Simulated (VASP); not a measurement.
# LiHPd (P4/mmm) in VASP: notebook

The runs below take LiHPd through single point, with PBE.

Everything below comes from runs of VASP 6.6.1. Logs are shortened: lines on timing, memory, paths and dates and some standing lists are left out, and cuts for length are marked.

## (1) The crystal as given

The structure is tetragonal, space group P4/mmm (No. 123). The conventional cell has a = 2.779 Å, b = 2.779 Å, c = 3.904 Å, α = 90.00°, β = 90.00°, γ = 90.00°. Li (site symmetry 4/mmm) is surrounded by 2 H at 1.95 Å. Around H (site symmetry 4/mmm) lie 2 Li at 1.95 Å and 4 Pd at 1.97 Å. Pd (site symmetry 4/mmm) has 4 H at 1.97 Å as nearest neighbours.

The cell comes from a database or a generator and needn't be the stable form of this composition.

## (2) Single point, PBE

The input, INCAR:

```
SYSTEM = LiHPd
PREC     = Accurate       ! precision mode
ENCUT    = 520            ! plane-wave cutoff, eV
EDIFF    = 1E-6           ! SCF threshold, eV
ISMEAR   = 0              ! smearing method
SIGMA    = 0.1            ! smearing width, eV
LREAL    = .FALSE.        ! projectors in reciprocal space
LASPH    = .TRUE.         ! aspherical terms in the spheres
NELM     = 100            ! most SCF steps
ALGO     = Fast           ! electronic algorithm
ISIF     = 2              ! what is computed and relaxed
LWAVE    = .FALSE.        ! write WAVECAR
LCHARG   = .FALSE.        ! write CHGCAR
GGA      = PE             ! functional
NBANDS   = 14             ! bands
```

The input, KPOINTS:

```
Automatic mesh
0
G
  22 22 16
  0 0 0
```

The input, POSCAR:

```
LiHPd
1.0
    2.7794667000      0.0000000000      0.0000000000
    0.0000000000      2.7794667000      0.0000000000
    0.0000000000      0.0000000000      3.9043154300
Li H Pd
1 1 1
Direct
    0.5000000000      0.5000000000      0.5000000000
    0.5000000000      0.5000000000      0.0000000000
    0.0000000000      0.0000000000      0.0000000000
```

Potentials or basis: VASP PAW PBE potentials, release 64 (Li_sv, H, Pd).

On the command line:

```console
> cat potpaw_PBE.64/Li_sv/POTCAR potpaw_PBE.64/H/POTCAR potpaw_PBE.64/Pd/POTCAR > POTCAR
> mpirun -np 1 vasp_std > vasp.out
```

OUTCAR:

```text
SYSTEM = LiHPd
   PREC = Accurate
   ENCUT = 520
   EDIFF = 1E-6
   ISMEAR = 0
   LREAL = .FALSE.
   LASPH = .TRUE.
   NELM = 100
   ISIF = 2
   GGA = PE

 ion  position               nearest neighbor table
   1  0.500  0.500  0.500-   3 2.77   3 2.77   3 2.77   3 2.77   3 2.77   3 2.77   3 2.77   3 2.77

   2  0.500  0.500  0.000-   3 1.97   3 1.97   3 1.97   3 1.97
   3  0.000  0.000  0.000-   2 1.97   2 1.97   2 1.97   2 1.97   1 2.77   1 2.77   1 2.77   1 2.77
                             1 2.77   1 2.77   1 2.77   1 2.77

  LATTYP: Found a simple tetragonal cell.
 ALAT       =     2.7794667000
 C/A-ratio  =     1.4046994807

  Lattice vectors:

 A1 = (   2.7794667000,   0.0000000000,   0.0000000000)
 A2 = (   0.0000000000,   2.7794667000,   0.0000000000)
 A3 = (   0.0000000000,   0.0000000000,   3.9043154300)

Analysis of symmetry for initial positions (statically):
=====================================================================
 Subroutine PRICEL returns:
 Original cell was already a primitive cell.

 Routine SETGRP: Setting up the symmetry group for a
 simple tetragonal supercell.

 Subroutine GETGRP returns: Found 16 space group operations
 (whereof 16 operations were pure point group operations)
 out of a pool of 16 trial point group operations.

The static configuration has the point symmetry D_4h.

Analysis of symmetry for dynamics (positions and initial velocities):
=====================================================================
 Subroutine PRICEL returns:
 Original cell was already a primitive cell.

 Routine SETGRP: Setting up the symmetry group for a
 simple tetragonal supercell.

 Subroutine GETGRP returns: Found 16 space group operations
 (whereof 16 operations were pure point group operations)
 out of a pool of 16 trial point group operations.

The dynamic configuration has the point symmetry D_4h.

 Subroutine INISYM returns: Found 16 space group operations
 (whereof 16 operations are pure point group operations),
 and found     1 'primitive' translations

----------------------------------------------------------------------------------------

                                     Primitive cell

  volume of cell :      30.1625

  direct lattice vectors                    reciprocal lattice vectors
     2.779466700  0.000000000  0.000000000     0.359781249  0.000000000  0.000000000
     0.000000000  2.779466700  0.000000000     0.000000000  0.359781249  0.000000000
     0.000000000  0.000000000  3.904315430     0.000000000  0.000000000  0.256126847

  length of vectors
     2.779466700  2.779466700  3.904315430     0.359781249  0.359781249  0.256126847

  position of ions in fractional coordinates (direct lattice)
     0.500000000  0.500000000  0.500000000
     0.500000000  0.500000000  0.000000000
     0.000000000  0.000000000  0.000000000

  ion indices of the primitive-cell ions
   primitive index   ion index
                 1           1
                 2           2
                 3           3

----------------------------------------------------------------------------------------

 KPOINTS: Automatic mesh

Automatic generation of k-mesh.
 Grid dimensions read from file:
 generate k-points for:   22   22   16

 Generating k-lattice:

  Cartesian coordinates                     Fractional coordinates (reciprocal lattice)
     0.016353693  0.000000000  0.000000000     0.045454545  0.000000000  0.000000000
     0.000000000  0.016353693  0.000000000     0.000000000  0.045454545  0.000000000
     0.000000000  0.000000000  0.016007928     0.000000000  0.000000000  0.062500000

  Length of vectors
     0.016353693  0.016353693  0.016007928

  Shift w.r.t. Gamma in fractional coordinates (k-lattice)
     0.000000000  0.000000000  0.000000000

 Subroutine IBZKPT returns following result:
 ===========================================

 Found    702 irreducible k-points:

 Following reciprocal coordinates:
            Coordinates               Weight
  0.000000  0.000000  0.000000      1.000000
  0.045455  0.000000  0.000000      4.000000
  0.090909  0.000000  0.000000      4.000000
  0.136364  0.000000  0.000000      4.000000
  0.181818  0.000000  0.000000      4.000000
  0.227273  0.000000  0.000000      4.000000
[... 16 lines left out ...]
  0.500000  0.045455  0.000000      4.000000
  0.090909  0.090909  0.000000      4.000000
 [... further k-points ...]
   k-points           NKPTS =    702   k-points in BZ     NKDIM =    702   number of bands    NBANDS=     14
   number of dos      NEDOS =    301   number of ions     NIONS =      3
   total plane-waves  NPLWV =  17280
   dimension x,y,z NGX =    24 NGY =   24 NGZ =   30
   dimension x,y,z NGXF=    48 NGYF=   48 NGZF=   60
   ions per type =               1   1   1
   NGX,Y,Z   is equivalent  to a cutoff of  14.35, 14.35, 12.77 a.u.
   NGXF,Y,Z  is equivalent  to a cutoff of  28.71, 28.71, 25.55 a.u.
 SYSTEM =  LiHPd
   PREC   = accura    normal or accurate (medium, high low for compatibility)
   ISTART =      0    job   : 0-new  1-cont  2-samecut
   ICHARG =      2    charge: 1-file 2-atom 10-const
   ISPIN  =      1    spin polarized calculation?
   LNONCOLLINEAR =      F non collinear calculations
   LSORBIT =      F    spin-orbit coupling
   LASPH  =      T    aspherical Exc in radial PAW
   ENCUT  =  520.0 eV  38.22 Ry    6.18 a.u.   5.17  5.17  7.26*2*pi/ulx,y,z
   NELM   =    100;   NELMIN=  2; NELMDL= -5     # of ELM steps
   EDIFF  = 0.1E-05   stopping-criterion for ELM
   LREAL  =      F    real-space projection
   EDIFFG = 0.1E-04   stopping-criterion for IOM
   NSW    =      0    number of steps for IOM
   IBRION =     -1    ionic relax: 0-MD 1-quasi-New 2-CG
   NFREE  =      0    steps in history (QN), initial steepest desc. (CG)
   ISIF   =      2    stress and relaxation
   ISYM   =      2    0-nonsym 1-usesym 2-fastsym
   POTIM  = 0.5000    time-step for ionic-motion
   TEBEG  =    0.0;   TEEND  =   0.0 temperature during run
   PSTRESS=    0.0 pullay stress
   NELECT =      14.0000    total number of electrons
   NUPDOWN=      -1.0000    fix difference up-down
   EMIN   =  10.00;   EMAX   =-10.00  energy-range for DOS
   EFERMI =   0.00;   METHOD = LEGACY
   ISMEAR =     0;   SIGMA  =   0.10  broadening in eV -4-tet -1-fermi 0-gaus
   EFERMI_NEDOS =   21; number of points for ismear=-14 and -15
   IALGO  =     68    algorithm
   IMIX   =      4    mixing-type and parameters
     AMIX     =   0.40;   BMIX     =  1.00
     AMIX_MAG =   1.60;   BMIX_MAG =  1.00
  volume/ion in A,a.u.               =      10.05        67.85
  Fermi-wavevector in a.u.,A,eV,Ry     =   1.267540  2.395303 21.859893  1.606657
  Thomas-Fermi vector in A             =   2.400682
   LORBIT       =      0    0 simple, 1 ext, 2 COOP (PROOUT), +10 PAW based schemes
   GGA     = PE    functional components
   LHFCALC =     F    Hartree Fock is set to
   AEXX    =    0.0000 exact exchange contribution
   IVDW    =     0    specifies the selected vdW correction
   LEPSILON=     F    determine dielectric tensor
   LRPA    =     F    only Hartree local field effects (RPA)
 non-spin polarized calculation
 RMM-DIIS sequential band-by-band and
 Gauss-broadening in eV      SIGMA  =   0.10
  energy-cutoff  :      520.00
  volume of cell :       30.16
 maximum number of plane-waves:       834
 NGX is ok and might be reduce to    24
   NGX = 11   NGY = 11   NGZ = 15

 number of electron      14.0000009 magnetization

 Free energy of the ion-electron system (eV)
  ---------------------------------------------------
  ext. energy  EPLUGINS =         0.00000000
  ---------------------------------------------------
  free energy    TOTEN  =       -11.72061354 eV

  energy without entropy =      -11.71819219  energy(sigma->0) =      -11.71940286

 E-fermi :   6.4225     XC(G=0): -10.8838

 val. band max:        6.4218987536   @ k =   0.3182   0.0909   0.4375
 cond. band min:       6.4256094698   @ k =   0.1818   0.1364   0.3750
 fundamental gap:      0.0037107163
 Fermi energy:         6.4224618758

 k-point     1 :       0.0000    0.0000    0.0000
  band No.  band energies     occupation
      1     -39.5740      2.00000
      2      -2.9130      2.00000
      3       1.5263      2.00000
      4       2.0724      2.00000
      5       4.3488      2.00000
      6       4.3488      2.00000
      7       4.7609      2.00000
      8       7.8202      0.00000
      9      11.8196      0.00000
     10      16.6099      0.00000
     11      16.6099      0.00000
     12      20.9544      0.00000
     13      21.6049      0.00000
     14      25.2297      0.00000

 k-point     2 :       0.0455    0.0000    0.0000
  band No.  band energies     occupation
      1     -39.5736      2.00000
      2      -2.8676      2.00000
      3       1.5502      2.00000
      4       2.0848      2.00000
      5       4.2717      2.00000
      6       4.3525      2.00000
      7       4.7279      2.00000
      8       7.9291      0.00000
      9      11.7390      0.00000
     10      16.3558      0.00000
     11      16.6765      0.00000
     12      20.8557      0.00000
     13      21.8906      0.00000
     14      25.3079      0.00000
[... 343 lines left out ...]
      1     -39.5546      2.00000
      2       0.8021      2.00000
      3       1.5483      2.00000
      4       2.2219      2.00000
      5       2.7740      2.00000
      6       3.5273      2.00000
      7       4.4953      2.00000
      8       7.4484      0.00000
      9      12.8349      0.00000
     10      14.2973      0.00000
     11      15.0225      0.00000
     12      17.2788      0.00000
     13      21.2936      0.00000
     14      22.3272      0.00000

 k-point    24 :       0.0909    0.0909    0.0000
  band No.  band energies     occupation
      1     -39.5710      2.00000
      2      -2.5600      2.00000
      3       1.7181      2.00000
      4       2.1718      2.00000
      5       3.9703      2.00000
      6       4.2259      2.00000
      7       4.4963      2.00000
      8       8.6060      0.00000
      9      11.3020      0.00000
     10      15.3347      0.00000
     11      16.6057      0.00000
     12      20.8004      0.00000
     13      22.8710      0.00000
     14      24.7156      0.00000

 [... further k-points ...]

------------------------ aborting loop because EDIFF is reached ----------------------------------------

  FORCE on cell =-STRESS in cart. coord.  units (eV):
  Direction    XX          YY          ZZ          XY          YZ          ZX
  --------------------------------------------------------------------------------------
  -------------------------------------------------------------------------------------
  Total        0.4305496      0.4305496      0.3230457      0.0000000      0.0000000      0.0000000
  in kB       22.8699858     22.8699858     17.1595830      0.0000000      0.0000000      0.0000000
  external PRESSURE =      20.9665182 kB  Pullay stress =       0.0000000 kB

 VOLUME and BASIS-vectors are now :
 -----------------------------------------------------------------------------
  energy-cutoff  :      520.00
  volume of cell :       30.16
      direct lattice vectors                 reciprocal lattice vectors
     2.779466700  0.000000000  0.000000000     0.359781249  0.000000000  0.000000000
     0.000000000  2.779466700  0.000000000     0.000000000  0.359781249  0.000000000
     0.000000000  0.000000000  3.904315430     0.000000000  0.000000000  0.256126847

 POSITION                                       TOTAL-FORCE (eV/Angst)
 -----------------------------------------------------------------------------------
      1.38973      1.38973      1.95216         0.000000      0.000000      0.000000
      1.38973      1.38973      0.00000         0.000000      0.000000      0.000000
      0.00000      0.00000      0.00000         0.000000      0.000000      0.000000
 -----------------------------------------------------------------------------------
    total drift:                                0.000000      0.000000      0.000000

  FREE ENERGIE OF THE ION-ELECTRON SYSTEM (eV)
  ---------------------------------------------------
  free  energy   TOTEN  =       -11.7206135410 eV

  energy  without entropy=      -11.7181921855  energy(sigma->0) =      -11.71940286
```

Run time: 4.5 min. Hardware: 1 thread of Intel Xeon Platinum 8259CL at 2.50GHz (Skylake/Cascade Lake), shared host; peak memory 0.42 GiB.

Results:

```yaml
Free_energy: -11.7206 eV
Band_gap_on_the_k_mesh: none (metal or under the smearing width)
```

Caveat: the cutoff is under 1.25 times the usual one of these potentials, so pressure, stress and relaxed cells hold a basis-set (Pulay) error.

## (3) Single point, PBE

The input, INCAR:

```
SYSTEM = LiHPd
ALGO = Normal
EDIFF = 1E-6
ENCUT = 520
GGA = PE
ISIF = 2
ISMEAR = 0
LASPH = .TRUE.
LCHARG = .TRUE.
LELF = .TRUE.
LREAL = .FALSE.
LVHAR = .TRUE.
LWAVE = .FALSE.
NBANDS = 14
NELM = 100
PREC = Accurate
SIGMA = 0.1
```

The input, KPOINTS:

```
k-points
0
G
  4 4 2
  0 0 0
```

POSCAR is that of step 2.

Potentials or basis: VASP PAW PBE potentials, release 64 (Li_sv, H, Pd).

On the command line:

```console
> cat potpaw_PBE.64/Li_sv/POTCAR potpaw_PBE.64/H/POTCAR potpaw_PBE.64/Pd/POTCAR > POTCAR
> mpirun -np 1 vasp_std > vasp.out
```

Run time: 6 s. Hardware: 1 thread of Intel Xeon Platinum 8259CL at 2.50GHz (Skylake/Cascade Lake), shared host; peak memory 0.14 GiB.

It converged, with:

```yaml
Free_energy: -11.5771 eV
Band_gap_on_the_k_mesh: none (metal or under the smearing width)
```

Levels at points of the mesh, in eV from the Fermi level:
| k point | band 5 | band 6 | band 7 | band 8 | band 9 | band 10 |
| --- | --- | --- | --- | --- | --- | --- |
| (0.00, 0.00, 0.00) | -1.72 | -1.72 | -1.39 | 1.70 | 5.73 | 10.49 |
| (0.50, 0.00, 0.00) | -3.29 | -2.77 | -1.54 | 1.33 | 6.75 | 8.11 |
| (0.50, 0.50, 0.00) | -2.30 | -0.33 | 1.83 | 1.83 | 4.79 | 6.65 |
| (0.00, 0.00, 0.50) | -2.10 | -1.86 | -1.86 | -1.39 | 10.38 | 13.22 |
| (0.50, 0.00, 0.50) | -2.74 | -1.67 | -1.62 | 0.20 | 3.51 | 7.08 |
| (0.50, 0.50, 0.50) | -1.54 | -0.33 | 4.57 | 4.57 | 4.57 | 6.24 |

Caveat: the k mesh is coarse (spacing up to 0.80 Å⁻¹), so the values aren't converged; the cutoff is under 1.25 times the usual one of these potentials, so pressure, stress and relaxed cells hold a basis-set (Pulay) error.

## (4) Single point, PBE

The input, INCAR:

```
SYSTEM = LiHPd
PREC = Accurate
ENCUT = 520
EDIFF = 1E-6
ISMEAR = 0
SIGMA = 0.1
LREAL = .FALSE.
LASPH = .TRUE.
NELM = 100
ALGO = Normal
ISIF = 2
LWAVE = .FALSE.
LCHARG = .FALSE.
GGA = PE
NBANDS = 14
```

The input, KPOINTS:

```
Automatic mesh
0
G
  6 6 4
  0 0 0
```

POSCAR is that of step 3.

On the command line:

```console
> cat potpaw_PBE.64/Li_sv/POTCAR potpaw_PBE.64/H/POTCAR potpaw_PBE.64/Pd/POTCAR > POTCAR
> mpirun -np 1 vasp_std > vasp.out
```

Wall time 9 s (1 thread of Intel Xeon Platinum 8259CL at 2.50GHz (Skylake/Cascade Lake), shared host); peak memory 0.15 GiB.

Results (log left out):

| Item | Value |
| --- | --- |
| Free energy | -11.7491 eV |
| Band gap on the k mesh | none (metal or under the smearing width) |

Levels at points of the mesh, in eV from the Fermi level:
| k point | band 3 | band 4 | band 5 | band 6 | band 7 | band 8 | band 9 | band 10 | band 11 | band 12 |
| --- | --- | --- | --- | --- | --- | --- | --- | --- | --- | --- |
| (0.00, 0.00, 0.00) | -5.33 | -4.74 | -2.49 | -2.49 | -2.10 | 1.01 | 5.00 | 9.80 | 9.80 | 14.12 |
| (0.50, 0.00, 0.00) | -5.36 | -4.63 | -4.06 | -3.48 | -2.31 | 0.60 | 6.07 | 7.40 | 8.22 | 10.47 |
| (0.50, 0.50, 0.00) | -3.92 | -3.92 | -3.08 | -1.05 | 1.15 | 1.15 | 4.09 | 5.92 | 7.41 | 10.18 |
| (0.00, 0.00, 0.50) | -5.30 | -2.91 | -2.80 | -2.63 | -2.63 | -2.10 | 9.68 | 12.52 | 12.98 | 12.98 |
| (0.50, 0.00, 0.50) | -5.15 | -4.92 | -3.45 | -2.45 | -2.39 | -0.50 | 2.80 | 6.37 | 10.76 | 14.29 |
| (0.50, 0.50, 0.50) | -4.45 | -4.45 | -2.34 | -1.04 | 3.87 | 3.89 | 3.89 | 5.51 | 5.99 | 5.99 |

Caveat: the k mesh is coarse (spacing up to 0.40 Å⁻¹), so the values aren't converged; the cutoff is under 1.25 times the usual one of these potentials, so pressure, stress and relaxed cells hold a basis-set (Pulay) error.

## (5) Overview

```tsv
k mesh	mesh quality	gap on the mesh (eV)
22 × 22 × 16	not flagged	none
4 × 4 × 2	coarse	none
6 × 6 × 4	coarse	none
```

Alike in all rows: task single point; level PBE; potentials or basis VASP PAW PBE potentials, release 64 (Li_sv, H, Pd); no spin polarisation; cell as given; cutoff (eV) 520; smearing gaussian 0.1 eV.

Caveats: some runs use coarse meshes; the cutoff is under 1.25 times the usual one of these potentials, so pressure, stress and relaxed cells hold a basis-set (Pulay) error.

Absolute energies hang on the potentials; compare differences alone.
